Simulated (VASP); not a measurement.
# A VASP study of Sn (optB86b-vdW): structure first, properties next, part 3 of 4

Aim: relax Sn with optB86b-vdW, compute its properties on that cell and hold them against experiment. The start is a cell from a database of measured crystal structures.

VASP 6.6.1; optB86b-vdW; plane waves and PAW (Sn_d).

Still holding for the runs below: The k-mesh is coarse for a metal.

So far. Step 4 (Single point with fields (optB86b-vdW)): In this run the pressure is -0.02 GPa, small enough to go on. Step 5 (Band structure (optB86b-vdW)): There is no gap at this level. The relaxed cell has a = 6.596 Å (conventional setting).

The database entry behind the starting cell differs from later determinations by our own check (about 0.3 % short, nanocrystals), so it need not match the best structure at ambient conditions.

## 6. Total and projected DOS (optB86b-vdW)

A density of states needs more k-points than a total energy; ISMEAR = -5 takes tetrahedra, and LORBIT projects the states on the PAW spheres. The mesh is finer than in the run before.

File INCAR:

```
SYSTEM = Sn
PREC = Accurate
ENCUT = 400
EDIFF = 1E-06
NELM = 100
ISMEAR = -5
SIGMA = 0.2
LREAL = .FALSE.
ALGO = Normal
GGA = MK
AGGAC = 0
LUSE_VDW = .TRUE.
PARAM1 = 0.1234
PARAM2 = 1
LASPH = .TRUE.
NBANDS = 26
LORBIT = 11
LWAVE = .FALSE.
LCHARG = .FALSE.
KPAR = 2
NEDOS = 2001
```

File POSCAR:

```
Sn
1.0
    0.0000000000      3.2979293446      3.2979293446
    3.2979293446      0.0000000000      3.2979293446
    3.2979293446      3.2979293446      0.0000000000
Sn
2
Direct
    0.0000000000      0.0000000000      0.0000000000
    0.2500000000      0.2500000000      0.2500000000
```

File KPOINTS:

```
Automatic mesh
0
Gamma
8 8 8
0 0 0
```

The projector-augmented-wave data sets are Sn_d (PBE family, release 64).

The run is started by

```
$ mpirun -np 2 vasp_std
```

Log:

```text
[... set-up lines as in an earlier step ...]
 entering main loop
       N       E                     dE             d eps       ncg     rms          rms(c)
DAV:   1     0.228457657891E+03    0.22846E+03   -0.11750E+04  1594   0.131E+03
DAV:   2     0.262088559362E+02   -0.20225E+03   -0.19615E+03  1532   0.358E+02
DAV:   3    -0.474851119207E+00   -0.26684E+02   -0.26508E+02  1758   0.116E+02
DAV:   4    -0.137267716656E+01   -0.89783E+00   -0.89704E+00  1784   0.241E+01
DAV:   5    -0.140440182870E+01   -0.31725E-01   -0.31714E-01  2230   0.414E+00    0.287E+00
DAV:   6    -0.136000882852E+01    0.44393E-01   -0.23532E-02  2034   0.166E+00    0.167E+00
DAV:   7    -0.133849421556E+01    0.21515E-01   -0.39311E-02  1688   0.175E+00    0.166E-01
DAV:   8    -0.133991359804E+01   -0.14194E-02   -0.57056E-03  1660   0.674E-01    0.509E-02
DAV:   9    -0.134018360719E+01   -0.27001E-03   -0.44694E-04  1664   0.157E-01    0.147E-02
DAV:  10    -0.134018064376E+01    0.29634E-05   -0.26521E-05  2002   0.336E-02    0.571E-03
DAV:  11    -0.134018236095E+01   -0.17172E-05   -0.50885E-06  1396   0.129E-02    0.741E-04
DAV:  12    -0.134018237008E+01   -0.91309E-08   -0.24682E-07  1228   0.541E-03
   1 F= -.13401824E+01 E0= -.13401824E+01  d E =0.000000E+00
 -----------------------------------------------------------------------------
|                                                                             |
|           W    W    AA    RRRRR   N    N  II  N    N   GGGG   !!!           |
|           W    W   A  A   R    R  NN   N  II  NN   N  G    G  !!!           |
|           W    W  A    A  R    R  N N  N  II  N N  N  G       !!!           |
|           W WW W  AAAAAA  RRRRR   N  N N  II  N  N N  G  GGG   !            |
|           WW  WW  A    A  R   R   N   NN  II  N   NN  G    G                |
|           W    W  A    A  R    R  N    N  II  N    N   GGGG   !!!           |
|                                                                             |
|     Tetrahedron method does not include variations of the Fermi             |
|     occupations, so forces and stress will be inaccurate. We suggest        |
|     using a different smearing scheme ISMEAR = 1 or 2 for metals in         |
|     relaxations.                                                            |
|                                                                             |
 -----------------------------------------------------------------------------
```

Elapsed: 39 s, on 2 MPI ranks of Intel Xeon Platinum 8488C (Sapphire Rapids), shared host; peak memory 0.7 GiB; 70 s of CPU time.

From OUTCAR (step 6):

```text
   k-points           NKPTS =     29   k-points in BZ     NKDIM =     29   number of bands    NBANDS=     26

   NELECT =      28.0000    total number of electrons

 E-fermi :   5.0210

 k-point     1 :       0.0000    0.0000    0.0000
  band No.  band energies     occupation
    ...
     10     -16.1942      2.00000
     11      -5.2788      2.00000
     12       3.9601      2.00000
     13       5.1277      1.67111
     14       5.1277      1.67109
     15       5.1277      0.00000
     16       7.1648      0.00000
     17       7.1648      0.00000
     18       7.1649      0.00000
     19      10.0001      0.00000
    ...

Total vdW correction in eV:      5.1985270

  Total       -0.0918232     -0.0918232     -0.0918232      0.0000000      0.0000000     -0.0000000
  in kB       -2.0507316     -2.0507316     -2.0507316      0.0000000      0.0000000     -0.0000000
  external PRESSURE =      -2.0507316 kB  Pullay stress =       0.0000000 kB

  FREE ENERGIE OF THE ION-ELECTRON SYSTEM (eV)
  ---------------------------------------------------
  free  energy   TOTEN  =        -1.3401823701 eV

  energy  without entropy=       -1.3401823701  energy(sigma->0) =       -1.34018237

Total vdW correction in eV:      5.1985318

[... 8 parts as in an earlier step ...]

[... 9 further parts left out ...]
```

With tetrahedra the forces and stress of a metal are not exact derivatives of the energy.

This step gave:

```
irreducible k-points   : 29
free energy (TOTEN)    : -1.340 eV
Fermi energy           : 5.021 eV
pressure               : -0.2051 GPa
DOS at the Fermi level : 0.03935 states/eV/cell
```

The density of states has structure finer than the step of the table below, so its rows give means over 0.5 eV, whole bins alone (the curve runs from -12.0 to 7.83 eV). Peaks (eV: height): total -2.12: 2.24, 1.34: 2.35, 3.07: 2.36, 4.20: 2.25; Sn p -2.98: 0.846, -2.12: 1.07, 3.07: 0.749, 5.32: 0.775; Sn s -8.78: 0.826, -6.10: 0.681, 1.34: 0.414; Sn d 3.07: 0.201, 4.20: 0.219, 5.32: 0.161, 7.48: 0.292.

States under -12.0 eV and over 7.8 eV are left out. The density of states by energy, zero at the Fermi level; means over each step; values in states/eV/cell:

```tsv
energy (eV)	total	Sn p	Sn s	Sn d
-11.0	0	0	0	0
-10.5	0.00333	8.5e-6	0.00202	0
-10.0	0.287	0.00335	0.173	4.4e-4
-9.5	0.570	0.0138	0.343	0.00210
-9.0	0.939	0.0330	0.567	0.00603
-8.5	1.17	0.0534	0.706	0.0100
-8.0	0.819	0.0491	0.491	0.00820
-7.5	0.212	0.0150	0.126	0.00230
-7.0	0.379	0.0374	0.218	0.00497
-6.5	0.876	0.103	0.484	0.0117
-6.0	1.06	0.154	0.546	0.0133
-5.5	0.557	0.0855	0.287	0.00804
-5.0	0.383	0.0616	0.198	0.00620
-4.5	0.253	0.0430	0.131	0.00457
-4.0	0.188	0.0329	0.0984	0.00363
-3.5	0.119	0.0212	0.0634	0.00238
-3.0	1.25	0.526	0.0597	0.0134
-2.5	1.62	0.723	0.0637	0.0209
-2.0	1.96	0.951	0.0452	0.0311
-1.5	1.69	0.869	0.0227	0.0359
-1.0	1.15	0.623	0.00798	0.0320
-0.5	0.394	0.219	0.00120	0.0147
0.0	0.0956	0.0447	0.00885	0.00394
0.5	0.263	0.0757	0.0710	0.00830
1.0	1.10	0.303	0.214	0.0507
1.5	2.01	0.559	0.338	0.104
2.0	1.36	0.399	0.169	0.0803
2.5	0.947	0.313	0.0660	0.0662
3.0	1.81	0.585	0.0889	0.148
3.5	1.57	0.532	0.0704	0.134
4.0	1.63	0.529	0.0413	0.157
4.5	1.64	0.545	0.0474	0.153
5.0	1.23	0.445	0.0379	0.106
5.5	1.63	0.598	0.0518	0.122
6.0	0.878	0.241	0.0331	0.0896
6.5	1.30	0.248	0.0418	0.173
7.0	1.91	0.329	0.0626	0.245
7.5	2.00	0.387	0.0523	0.268
```

The finer mesh and the other smearing move the Fermi level by +0.14 eV from the 5×5×5 run, one measure of the sampling error in the zero of the bands above. Of the states within 0.3 eV of the Fermi level, the largest shares in the PAW spheres are Sn p 47 % and Sn s 9 %. The rest lies in smaller channels or between the spheres.

## 7. Core-level energies (optB86b-vdW)

ICORELEVEL = 1 prints the core eigenvalues in the potential of the ground state.

Changes to INCAR since step 6:

```diff
@@ -5,3 +5,3 @@
 NELM = 100
-ISMEAR = -5
+ISMEAR = 1
 SIGMA = 0.2
@@ -15,3 +15,3 @@
 LASPH = .TRUE.
-NBANDS = 26
+NBANDS = 20
 LORBIT = 11
@@ -20,2 +20,2 @@
 KPAR = 2
-NEDOS = 2001
+ICORELEVEL = 1
```

POSCAR is that of step 6.

File KPOINTS:

```
Automatic mesh
0
Gamma
5 5 5
0 0 0
```

The run is started by

```
$ mpirun -np 2 vasp_std
```

Log:

```text
[... set-up lines as in an earlier step ...]
 entering main loop
       N       E                     dE             d eps       ncg     rms          rms(c)
DAV:   1     0.212071488053E+03    0.21207E+03   -0.12833E+04   412   0.167E+03
DAV:   2     0.207486799069E+02   -0.19132E+03   -0.18817E+03   400   0.411E+02
DAV:   3    -0.630953603060E+00   -0.21380E+02   -0.21284E+02   464   0.135E+02
DAV:   4    -0.131516490998E+01   -0.68421E+00   -0.68401E+00   444   0.276E+01
DAV:   5    -0.134132026127E+01   -0.26155E-01   -0.26155E-01   564   0.499E+00    0.290E+00
DAV:   6    -0.129530853182E+01    0.46012E-01   -0.31429E-02   516   0.219E+00    0.168E+00
DAV:   7    -0.127238397525E+01    0.22925E-01   -0.49370E-02   412   0.226E+00    0.166E-01
DAV:   8    -0.127398051387E+01   -0.15965E-02   -0.53907E-03   436   0.818E-01    0.555E-02
DAV:   9    -0.127435082103E+01   -0.37031E-03   -0.42813E-04   460   0.130E-01    0.124E-02
DAV:  10    -0.127435919091E+01   -0.83699E-05   -0.24940E-05   488   0.514E-02    0.505E-03
DAV:  11    -0.127436328681E+01   -0.40959E-05   -0.71277E-06   328   0.134E-02    0.126E-03
DAV:  12    -0.127436331230E+01   -0.25484E-07   -0.19423E-07   304   0.388E-03
   1 F= -.12743633E+01 E0= -.12748820E+01  d E =0.155606E-02
```

The job ended after 33 s (2 MPI ranks; peak memory 0.67 GiB; 58 s of CPU time).

Parts of OUTCAR (step 7):

```text
   NELECT =      28.0000    total number of electrons

 the core state eigenenergies are
   1-  1s -28997.4792  2s  -4368.9994  2p  -3920.6180  3s   -835.2097  3p   -688.7572
       3d   -463.4746  4s   -124.0832  4p    -79.8556
   2-  1s -28997.4792  2s  -4368.9994  2p  -3920.6180  3s   -835.2097  3p   -688.7572
       3d   -463.4746  4s   -124.0832  4p    -79.8556

 E-fermi :   4.8778

Total vdW correction in eV:      5.2026268

  Total       -0.0072223     -0.0072223     -0.0072223      0.0000000      0.0000000     -0.0000000
  in kB       -0.1612984     -0.1612984     -0.1612984      0.0000000      0.0000000     -0.0000000
  external PRESSURE =      -0.1612984 kB  Pullay stress =       0.0000000 kB

 POSITION                                       TOTAL-FORCE (eV/Angst)
 -----------------------------------------------------------------------------------
      0.00000      0.00000      0.00000        -0.000000     -0.000000     -0.000000
      1.64896      1.64896      1.64896         0.000000      0.000000      0.000000
 -----------------------------------------------------------------------------------
    total drift:                                0.000000      0.000000      0.000000

  FREE ENERGIE OF THE ION-ELECTRON SYSTEM (eV)
  ---------------------------------------------------
  free  energy   TOTEN  =        -1.2743633123 eV

  energy  without entropy=       -1.2759193690  energy(sigma->0) =       -1.27488200

Total vdW correction in eV:      5.2026213

[... 16 parts as in an earlier step ...]

[... 1 further part left out ...]
```

These are scalar-relativistic Kohn-Sham levels of the ground state, with no core hole, so they are not binding energies.

Numbers from this step:

```
bands                : 20
irreducible k-points : 10
free energy (TOTEN)  : -1.274 eV
Fermi energy         : 4.878 eV
pressure             : -0.01613 GPa
```

Kohn-Sham core levels. Core levels, by row:

```tsv
atom	shell	level below the Fermi level (eV)
Sn1	1s	29002
Sn1	2s	4374
Sn1	2p	3926
Sn1	3s	840.1
Sn1	3p	693.6
Sn1	3d	468.4
Sn1	4s	129
Sn1	4p	84.73
Sn2	1s	29002
Sn2	2s	4374
Sn2	2p	3926
Sn2	3s	840.1
Sn2	3p	693.6
Sn2	3d	468.4
Sn2	4s	129
Sn2	4p	84.73
```

Atoms of one element give levels within 0.1 eV of each other.

## 8. Independent-particle dielectric function (optB86b-vdW)

LOPTICS sums transitions from filled to empty bands. The mesh is finer than in the run before. NBANDS is raised for it.

Changes to INCAR since step 7:

```diff
@@ -15,3 +15,3 @@
 LASPH = .TRUE.
-NBANDS = 20
+NBANDS = 30
 LORBIT = 11
@@ -20,2 +20,4 @@
 KPAR = 2
-ICORELEVEL = 1
+LOPTICS = .TRUE.
+NEDOS = 1500
+CSHIFT = 0.1
```

POSCAR is that of step 7.

File KPOINTS:

```
Automatic mesh
0
Gamma
8 8 8
0 0 0
```

The run is started by

```
$ mpirun -np 2 vasp_std
```

Log:

```text
[... set-up lines as in an earlier step ...]
 entering main loop
       N       E                     dE             d eps       ncg     rms          rms(c)
DAV:   1     0.258902636502E+03    0.25890E+03   -0.11186E+04  1950   0.113E+03
DAV:   2     0.336791184250E+02   -0.22522E+03   -0.21589E+03  1786   0.376E+02
DAV:   3    -0.132358494791E+00   -0.33811E+02   -0.33594E+02  1980   0.110E+02
DAV:   4    -0.136715304389E+01   -0.12348E+01   -0.12340E+01  2030   0.241E+01
DAV:   5    -0.140425153685E+01   -0.37098E-01   -0.37097E-01  2408   0.393E+00    0.287E+00
DAV:   6    -0.136042232994E+01    0.43829E-01   -0.23711E-02  2432   0.144E+00    0.166E+00
DAV:   7    -0.133869361792E+01    0.21729E-01   -0.34505E-02  1932   0.149E+00    0.161E-01
DAV:   8    -0.134012010634E+01   -0.14265E-02   -0.54299E-03  2040   0.572E-01    0.509E-02
DAV:   9    -0.134043084848E+01   -0.31074E-03   -0.42081E-04  1964   0.140E-01    0.148E-02
DAV:  10    -0.134044053922E+01   -0.96907E-05   -0.27937E-05  2246   0.314E-02    0.590E-03
DAV:  11    -0.134044421563E+01   -0.36764E-05   -0.43291E-06  1678   0.115E-02    0.632E-04
DAV:  12    -0.134044418732E+01    0.28314E-07   -0.28585E-07  1594   0.494E-03
   1 F= -.13404442E+01 E0= -.13398939E+01  d E =-.165077E-02
 optical routines
 imaginary and real dielectric function
 recalculating local potential from charge density
 direction            1
 direction            2
 direction            3
```

The job ended after 49 s (2 MPI ranks; peak memory 0.79 GiB).

Parts of OUTCAR (step 8):

```text
   k-points           NKPTS =     29   k-points in BZ     NKDIM =     29   number of bands    NBANDS=     30

   NELECT =      28.0000    total number of electrons

 E-fermi :   4.9401

 k-point     1 :       0.0000    0.0000    0.0000
  band No.  band energies     occupation
    ...
      8     -16.2028      2.00000
      9     -16.1975      2.00000
     10     -16.1975      2.00000
     11      -5.2826      2.00000
     12       3.9559      2.00000
     13       5.1238     -0.02890
     14       5.1238     -0.02890
     15       5.1238     -0.02891
     16       7.1624     -0.00000
     17       7.1624     -0.00000
    ...

  Total       -0.0468582     -0.0468582     -0.0468582      0.0000000      0.0000000      0.0000000
  in kB       -1.0465065     -1.0465065     -1.0465065      0.0000000      0.0000000      0.0000000
  external PRESSURE =      -1.0465065 kB  Pullay stress =       0.0000000 kB

 POSITION                                       TOTAL-FORCE (eV/Angst)
 -----------------------------------------------------------------------------------
      0.00000      0.00000      0.00000        -0.000000     -0.000000     -0.000000
      1.64896      1.64896      1.64896         0.000000      0.000000      0.000000
 -----------------------------------------------------------------------------------
    total drift:                                0.000000     -0.000000      0.000000

  FREE ENERGIE OF THE ION-ELECTRON SYSTEM (eV)
  ---------------------------------------------------
  free  energy   TOTEN  =        -1.3404441873 eV

  energy  without entropy=       -1.3387934206  energy(sigma->0) =       -1.33989393

Total vdW correction in eV:      5.1970497

Total vdW correction in eV:      5.1970497

 plasma frequency squared (from intraband transitions) (eV^2)
  --------------------------------------------------------------------------------------
       1.703       0.000       0.000
       0.000       1.703      -0.000
       0.000       0.000       1.703

[... 8 parts as in an earlier step ...]

[... 8 further parts left out ...]
```

These are independent-particle spectra without excitons or local fields, and fine structure depends on the mesh and on CSHIFT. The intraband (Drude) part is not in this spectrum.

Numbers from this step:

- bands: 30
- irreducible k-points: 29
- free energy (TOTEN): -1.340 eV
- energy at zero smearing: -1.340 eV
- Fermi energy: 4.940 eV
- pressure: -0.1047 GPa

The imaginary dielectric function, xx has structure finer than the step of the table below, so its rows give means over 1 eV, whole bins alone (the curve runs from 0 to 25.0 eV). Peaks (eV: height): 0.8: 62.9, 3.0: 29.7, 4.2: 17.0.

Imaginary dielectric function, xx against photon energy; means over each step:

```tsv
photon energy (eV)	imaginary dielectric function, xx
1	36.4
2	17.6
3	20.8
4	11.8
5	4.26
6	2.51
7	2.12
8	1.06
9	0.867
10	0.662
11	0.389
12	0.325
13	0.248
14	0.171
15	0.113
16	0.0973
17	0.0659
18	0.0566
19	0.0393
20	0.0223
21	0.0281
22	0.0999
23	0.206
24	0.164
```

Table of real dielectric function, xx by photon energy:

```tsv
photon energy (eV)	real dielectric function, xx
0	50.2
1	-5.48
2	9.25
3	1.56
4	-0.261
5	-5.43
6	-3.04
7	-2.57
8	-1.82
9	-1.63
10	-0.889
11	-0.551
12	-0.354
13	-0.121
14	-0.0290
15	0.201
16	0.314
17	0.406
18	0.491
19	0.566
20	0.642
21	0.744
22	0.880
23	0.823
24	0.843
```

(Continued in part 4 of 4.)

[Lines on the potential files, build, host, timing and source positions are cut from VASP's logs without a mark.]

[Logs are printed without paths, hosts, clocks, repeated set-up lines and the standing remarks that a program may print on its own settings, such as how far it seeks lower states.]

[Hosts, paths, dates, database ids (printed as entryN), source tags and the programs' standing remarks are cut or masked in the printed files.]

[A measured line is paired with the nearest computed mode of its activity, which favours agreement.]

[In band tables of VASP the shares of atoms and orbitals are scaled to a sum of 1 inside the atoms' spheres.]
